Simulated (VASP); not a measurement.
# CdAu (Pm-3m) in VASP: notebook

CdAu is run at these levels: PBEsol; tasks: single point, relaxation of volume and atoms at fixed shape.

Program: VASP 6.6.1. These are calculated values, not measurements. Logs are shortened: lines on timing, memory, paths and dates and some standing lists are left out, and cuts for length are marked.

### 1 The cell of the first run

It takes space group Pm-3m (No. 221, cubic). Conventional cell: a = 3.317 Å, b = 3.317 Å, c = 3.317 Å, α = 90.00°, β = 90.00°, γ = 90.00°. Within 3.8 Å of Cd (site symmetry m-3m) lie 8 Au at 2.87 Å and 6 Cd at 3.32 Å. Within 3.8 Å of Au (site symmetry m-3m) lie 8 Cd at 2.87 Å and 6 Au at 3.32 Å.

### 2 Single point, PBEsol

INCAR reads:

```
SYSTEM = CdAu
PREC = Accurate
ENCUT = 520
EDIFF = 1E-7
ISMEAR = 1
SIGMA = 0.05
LREAL = .False.
LASPH = .True.
NELM = 60
ALGO = Normal
ISIF = 2
LWAVE = .False.
LCHARG = .True.
GGA = PS
LELF = .True.
LVHAR = .True.
NBANDS = 18
```

KPOINTS reads:

```
Automatic mesh
0
Gamma
  13 13 13
  0 0 0
```

POSCAR reads:

```
CdAu
1.0
    3.3172826358      0.0000000000      0.0000000000
    0.0000000000      3.3172826358      0.0000000000
    0.0000000000      0.0000000000      3.3172826358
Cd Au
1 1
Direct
    0.5000000000      0.5000000000      0.5000000000
    0.0000000000      0.0000000000      0.0000000000
```

Potentials or basis: VASP PAW PBE potentials, release 64 (Cd, Au).

Started as:

```sh
cat potpaw_PBE.64/Cd/POTCAR potpaw_PBE.64/Au/POTCAR > POTCAR
mpirun -np 1 vasp_std > vasp.out
```

OUTCAR:

```text
SYSTEM = CdAu
   PREC = Accurate
   ENCUT = 520
   EDIFF = 1E-7
   ISMEAR = 1
   LREAL = .False.
   LASPH = .True.
   NELM = 60
   ISIF = 2
   GGA = PS

 ion  position               nearest neighbor table
   1  0.500  0.500  0.500-   2 2.87   2 2.87   2 2.87   2 2.87   2 2.87   2 2.87   2 2.87   2 2.87

   2  0.000  0.000  0.000-   1 2.87   1 2.87   1 2.87   1 2.87   1 2.87   1 2.87   1 2.87   1 2.87

  LATTYP: Found a simple cubic cell.
 ALAT       =     3.3172826358

  Lattice vectors:

 A1 = (   3.3172826358,   0.0000000000,   0.0000000000)
 A2 = (   0.0000000000,   3.3172826358,   0.0000000000)
 A3 = (   0.0000000000,   0.0000000000,   3.3172826358)

Analysis of symmetry for initial positions (statically):
=====================================================================
 Subroutine PRICEL returns:
 Original cell was already a primitive cell.

 Routine SETGRP: Setting up the symmetry group for a
 simple cubic supercell.

 Subroutine GETGRP returns: Found 48 space group operations
 (whereof 48 operations were pure point group operations)
 out of a pool of 48 trial point group operations.

The static configuration has the point symmetry O_h .

Analysis of symmetry for dynamics (positions and initial velocities):
=====================================================================
 Subroutine PRICEL returns:
 Original cell was already a primitive cell.

 Routine SETGRP: Setting up the symmetry group for a
 simple cubic supercell.

 Subroutine GETGRP returns: Found 48 space group operations
 (whereof 48 operations were pure point group operations)
 out of a pool of 48 trial point group operations.

The dynamic configuration has the point symmetry O_h .

 Subroutine INISYM returns: Found 48 space group operations
 (whereof 48 operations are pure point group operations),
 and found     1 'primitive' translations

----------------------------------------------------------------------------------------

                                     Primitive cell

  volume of cell :      36.5046

  direct lattice vectors                    reciprocal lattice vectors
     3.317282636  0.000000000  0.000000000     0.301451552  0.000000000  0.000000000
     0.000000000  3.317282636  0.000000000     0.000000000  0.301451552  0.000000000
     0.000000000  0.000000000  3.317282636     0.000000000  0.000000000  0.301451552

  length of vectors
     3.317282636  3.317282636  3.317282636     0.301451552  0.301451552  0.301451552

  position of ions in fractional coordinates (direct lattice)
     0.500000000  0.500000000  0.500000000
     0.000000000  0.000000000  0.000000000

  ion indices of the primitive-cell ions
   primitive index   ion index
                 1           1
                 2           2

----------------------------------------------------------------------------------------

 KPOINTS: Automatic mesh

Automatic generation of k-mesh.
 Grid dimensions read from file:
 generate k-points for:   13   13   13

 Generating k-lattice:

  Cartesian coordinates                     Fractional coordinates (reciprocal lattice)
     0.023188581  0.000000000  0.000000000     0.076923077  0.000000000  0.000000000
     0.000000000  0.023188581  0.000000000     0.000000000  0.076923077  0.000000000
     0.000000000  0.000000000  0.023188581     0.000000000  0.000000000  0.076923077

  Length of vectors
     0.023188581  0.023188581  0.023188581

  Shift w.r.t. Gamma in fractional coordinates (k-lattice)
     0.000000000  0.000000000  0.000000000

 Subroutine IBZKPT returns following result:
 ===========================================

 Found     84 irreducible k-points:

 Following reciprocal coordinates:
            Coordinates               Weight
  0.000000  0.000000  0.000000      1.000000
  0.076923  0.000000  0.000000      6.000000
  0.153846  0.000000  0.000000      6.000000
  0.230769  0.000000  0.000000      6.000000
  0.307692  0.000000  0.000000      6.000000
  0.384615  0.000000  0.000000      6.000000
[... 16 lines left out ...]
  0.307692  0.307692  0.000000     12.000000
  0.384615  0.307692  0.000000     24.000000
 [... further k-points ...]
   k-points           NKPTS =     84   k-points in BZ     NKDIM =     84   number of bands    NBANDS=     18
   number of dos      NEDOS =    301   number of ions     NIONS =      2
   total plane-waves  NPLWV =  21952
   dimension x,y,z NGX =    28 NGY =   28 NGZ =   28
   dimension x,y,z NGXF=    56 NGYF=   56 NGZF=   56
   ions per type =               1   1
   NGX,Y,Z   is equivalent  to a cutoff of  14.03, 14.03, 14.03 a.u.
   NGXF,Y,Z  is equivalent  to a cutoff of  28.06, 28.06, 28.06 a.u.
 SYSTEM =  CdAu
   PREC   = accura    normal or accurate (medium, high low for compatibility)
   ISTART =      0    job   : 0-new  1-cont  2-samecut
   ICHARG =      2    charge: 1-file 2-atom 10-const
   ISPIN  =      1    spin polarized calculation?
   LNONCOLLINEAR =      F non collinear calculations
   LSORBIT =      F    spin-orbit coupling
   LASPH  =      T    aspherical Exc in radial PAW
   ENCUT  =  520.0 eV  38.22 Ry    6.18 a.u.   6.17  6.17  6.17*2*pi/ulx,y,z
   NELM   =     60;   NELMIN=  2; NELMDL= -5     # of ELM steps
   EDIFF  = 0.1E-06   stopping-criterion for ELM
   LREAL  =      F    real-space projection
   EDIFFG = 0.1E-05   stopping-criterion for IOM
   NSW    =      0    number of steps for IOM
   IBRION =     -1    ionic relax: 0-MD 1-quasi-New 2-CG
   NFREE  =      0    steps in history (QN), initial steepest desc. (CG)
   ISIF   =      2    stress and relaxation
   ISYM   =      2    0-nonsym 1-usesym 2-fastsym
   POTIM  = 0.5000    time-step for ionic-motion
   TEBEG  =    0.0;   TEEND  =   0.0 temperature during run
   PSTRESS=    0.0 pullay stress
   NELECT =      23.0000    total number of electrons
   NUPDOWN=      -1.0000    fix difference up-down
   EMIN   =  10.00;   EMAX   =-10.00  energy-range for DOS
   EFERMI =   0.00;   METHOD = LEGACY
   ISMEAR =     1;   SIGMA  =   0.05  broadening in eV -4-tet -1-fermi 0-gaus
   EFERMI_NEDOS =   21; number of points for ismear=-14 and -15
   IALGO  =     38    algorithm
   IMIX   =      4    mixing-type and parameters
     AMIX     =   0.40;   BMIX     =  1.00
     AMIX_MAG =   1.60;   BMIX_MAG =  1.00
  volume/ion in A,a.u.               =      18.25       123.17
  Fermi-wavevector in a.u.,A,eV,Ry     =   1.403465  2.652165 26.799592  1.969714
  Thomas-Fermi vector in A             =   2.526124
   LORBIT       =      0    0 simple, 1 ext, 2 COOP (PROOUT), +10 PAW based schemes
   GGA     = PS    functional components
   LHFCALC =     F    Hartree Fock is set to
   AEXX    =    0.0000 exact exchange contribution
   IVDW    =     0    specifies the selected vdW correction
   LEPSILON=     F    determine dielectric tensor
   LRPA    =     F    only Hartree local field effects (RPA)
 non-spin polarized calculation
 Methfessel and Paxton  Order N= 1 SIGMA  =   0.05
  energy-cutoff  :      520.00
  volume of cell :       36.50
 maximum number of plane-waves:      1021
 NGX is ok and might be reduce to    28
   NGX = 13   NGY = 13   NGZ = 13

 number of electron      23.0000005 magnetization

 Free energy of the ion-electron system (eV)
  ---------------------------------------------------
  ext. energy  EPLUGINS =         0.00000000
  ---------------------------------------------------
  free energy    TOTEN  =        -5.46474067 eV

  energy without entropy =       -5.46412446  energy(sigma->0) =       -5.46453527

 E-fermi :   6.2605     XC(G=0): -12.3097

 val. band max:        6.2559947319   @ k =   0.3846   0.2308   0.2308
 cond. band min:       6.2709938713   @ k =   0.3846   0.3077   0.1538
 fundamental gap:      0.0149991394
 Fermi energy:         6.2605230192

 k-point     1 :       0.0000    0.0000    0.0000
  band No.  band energies     occupation
      1      -3.6003      2.00000
      2      -3.2495      2.00000
      3      -3.2495      2.00000
      4      -2.4777      2.00000
      5      -2.4777      2.00000
      6      -2.4777      2.00000
[... 10 lines left out ...]
     17      18.1634      0.00000
     18      22.5401      0.00000

 k-point     2 :       0.0769    0.0000    0.0000
  band No.  band energies     occupation
      1      -3.5037      2.00000
      2      -3.2336      2.00000
      3      -3.2138      2.00000
      4      -2.4844      2.00000
      5      -2.4844      2.00000
      6      -2.4690      2.00000
[... 10 lines left out ...]
     17      18.5567      0.00000
     18      22.4109      0.00000

 k-point     3 :       0.1538    0.0000    0.0000
  band No.  band energies     occupation
      1      -3.2418      2.00000
      2      -3.1887      2.00000
      3      -3.0895      2.00000
      4      -2.5027      2.00000
      5      -2.5027      2.00000
      6      -2.4446      2.00000
[... 10 lines left out ...]
     17      19.8327      0.00000
     18      21.9743      0.00000

 k-point     4 :       0.2308    0.0000    0.0000
  band No.  band energies     occupation
      1      -3.1234      2.00000
      2      -3.0343      2.00000
      3      -2.6898      2.00000
      4      -2.5282      2.00000
      5      -2.5282      2.00000
      6      -2.4095      2.00000
[... 375 lines left out ...]
      4      -2.5661      2.00000
      5      -2.4459      2.00000
      6       0.2421      2.00000
[... 10 lines left out ...]
     17      18.1962      0.00000
     18      18.7805      0.00000

 k-point    23 :       0.3077    0.3077    0.0000
  band No.  band energies     occupation
      1      -3.1074      2.00000
      2      -2.9687      2.00000
      3      -2.7230      2.00000
      4      -2.5652      2.00000
      5      -2.4643      2.00000
      6      -0.4695      2.00000
[... 10 lines left out ...]
     17      19.2040      0.00000
     18      20.3587      0.00000

 k-point    24 :       0.3846    0.3077    0.0000
  band No.  band energies     occupation
      1      -3.1933      2.00000
      2      -2.9638      2.00000
      3      -2.7542      2.00000
      4      -2.6367      2.00000
      5      -2.3413      2.00000
      6       0.0080      2.00000
[... 10 lines left out ...]
     17      18.6975      0.00000
     18      19.4450      0.00000

 [... further k-points ...]

------------------------ aborting loop because EDIFF is reached ----------------------------------------

  FORCE on cell =-STRESS in cart. coord.  units (eV):
  Direction    XX          YY          ZZ          XY          YZ          ZX
  --------------------------------------------------------------------------------------
  -------------------------------------------------------------------------------------
  Total        0.1166263      0.1166263      0.1166263      0.0000000      0.0000000     -0.0000000
  in kB        5.1186994      5.1186994      5.1186994      0.0000000      0.0000000     -0.0000000
  external PRESSURE =       5.1186994 kB  Pullay stress =       0.0000000 kB

 VOLUME and BASIS-vectors are now :
 -----------------------------------------------------------------------------
  energy-cutoff  :      520.00
  volume of cell :       36.50
      direct lattice vectors                 reciprocal lattice vectors
     3.317282636  0.000000000  0.000000000     0.301451552  0.000000000  0.000000000
     0.000000000  3.317282636  0.000000000     0.000000000  0.301451552  0.000000000
     0.000000000  0.000000000  3.317282636     0.000000000  0.000000000  0.301451552

 POSITION                                       TOTAL-FORCE (eV/Angst)
 -----------------------------------------------------------------------------------
      1.65864      1.65864      1.65864         0.000000      0.000000      0.000000
      0.00000      0.00000      0.00000         0.000000      0.000000      0.000000
 -----------------------------------------------------------------------------------
    total drift:                                0.000000      0.000000      0.000000

  FREE ENERGIE OF THE ION-ELECTRON SYSTEM (eV)
  ---------------------------------------------------
  free  energy   TOTEN  =        -5.4647406690 eV

  energy  without entropy=       -5.4641244599  energy(sigma->0) =       -5.46453527
```

It took 23 s on 1 thread of AMD EPYC 9R45 (Zen 5), shared host; peak memory 0.17 GiB.

What came out:

| Property | Result |
| --- | --- |
| Free energy | -5.4647 eV |
| Pressure | 0.5 GPa |
| Band gap on the k mesh | zero (an odd number of electrons rules out a gap without spin polarisation) |

Caveat: the PAW data sets were made with another functional, which shifts forces and pressure a little; spin-orbit coupling is left out, which moves the levels of the heavy elements.

### 3 Relaxation of volume and atoms at fixed shape, PBEsol

This run uses another cell than the first one, of 18.30 Å³/atom.

INCAR reads:

```
ALGO = Normal ; EDIFF = 1E-6
EDIFFG = -0.01 ; ENCUT = 600
GGA = PS ; IBRION = 2
ISIF = 8 ; ISMEAR = 1
LASPH = True ; LCHARG = False
LREAL = False ; LWAVE = False
NELM = 100 ; NSW = 80
PREC = Accurate ; SIGMA = 0.05
```

KPOINTS reads:

```
k-points
0
Gamma
  13 13 13
```

POSCAR reads:

```
CdAu
1.0
    3.3200000000      0.0000000000      0.0000000000
    0.0000000000      3.3200000000      0.0000000000
    0.0000000000      0.0000000000      3.3200000000
Cd Au
1 1
Direct
    0.5000000000      0.5000000000      0.5000000000
    0.0000000000      0.0000000000      0.0000000000
```

Potentials or basis: VASP PAW PBE potentials, release 64 (Cd, Au).

Started as:

```sh
cat potpaw_PBE.64/Cd/POTCAR potpaw_PBE.64/Au/POTCAR > POTCAR
mpirun -np 1 vasp_std > vasp.out
```

It took 39 s on 1 thread of AMD EPYC 9R45 (Zen 5), shared host; peak memory 0.19 GiB.

The run converged. Its results:

```
Free energy                           : -5.4648 eV
Relaxed volume                        : 18.33 Å³/atom
Relaxed cell                          : a = 3.322 Å, b = 3.322 Å, c = 3.322 Å, α = 90.00°, β = 90.00°, γ = 90.00°
Space group after relaxing (to 0.1 Å) : Pm-3m (No. 221)
Energy gained by relaxing             : 0.0 meV/atom
Ionic steps                           : 3
Pressure after relaxing               : 0.0 GPa
Band gap on the k mesh                : zero (an odd number of electrons rules out a gap without spin polarisation)
```

Final structure:
```xyz
2
Lattice="3.3219 0.0000 0.0000 0.0000 3.3219 0.0000 0.0000 0.0000 3.3219" Properties=species:S:1:pos:R:3 pbc="T T T"
Cd    1.6609    1.6609    1.6609
Au    0.0000    0.0000    0.0000
```

Levels at points of the mesh, in eV from the Fermi level:
| k point | band 7 | band 8 | band 9 | band 10 | band 11 | band 12 | band 13 | band 14 | band 15 |
| --- | --- | --- | --- | --- | --- | --- | --- | --- | --- |
| (0.00, 0.00, 0.00) | -5.00 | -5.00 | -3.68 | -3.68 | -3.68 | 4.77 | 4.77 | 4.77 | 8.19 |

Caveat: the PAW data sets were made with another functional, which shifts forces and pressure a little; spin-orbit coupling is left out, which moves the levels of the heavy elements.
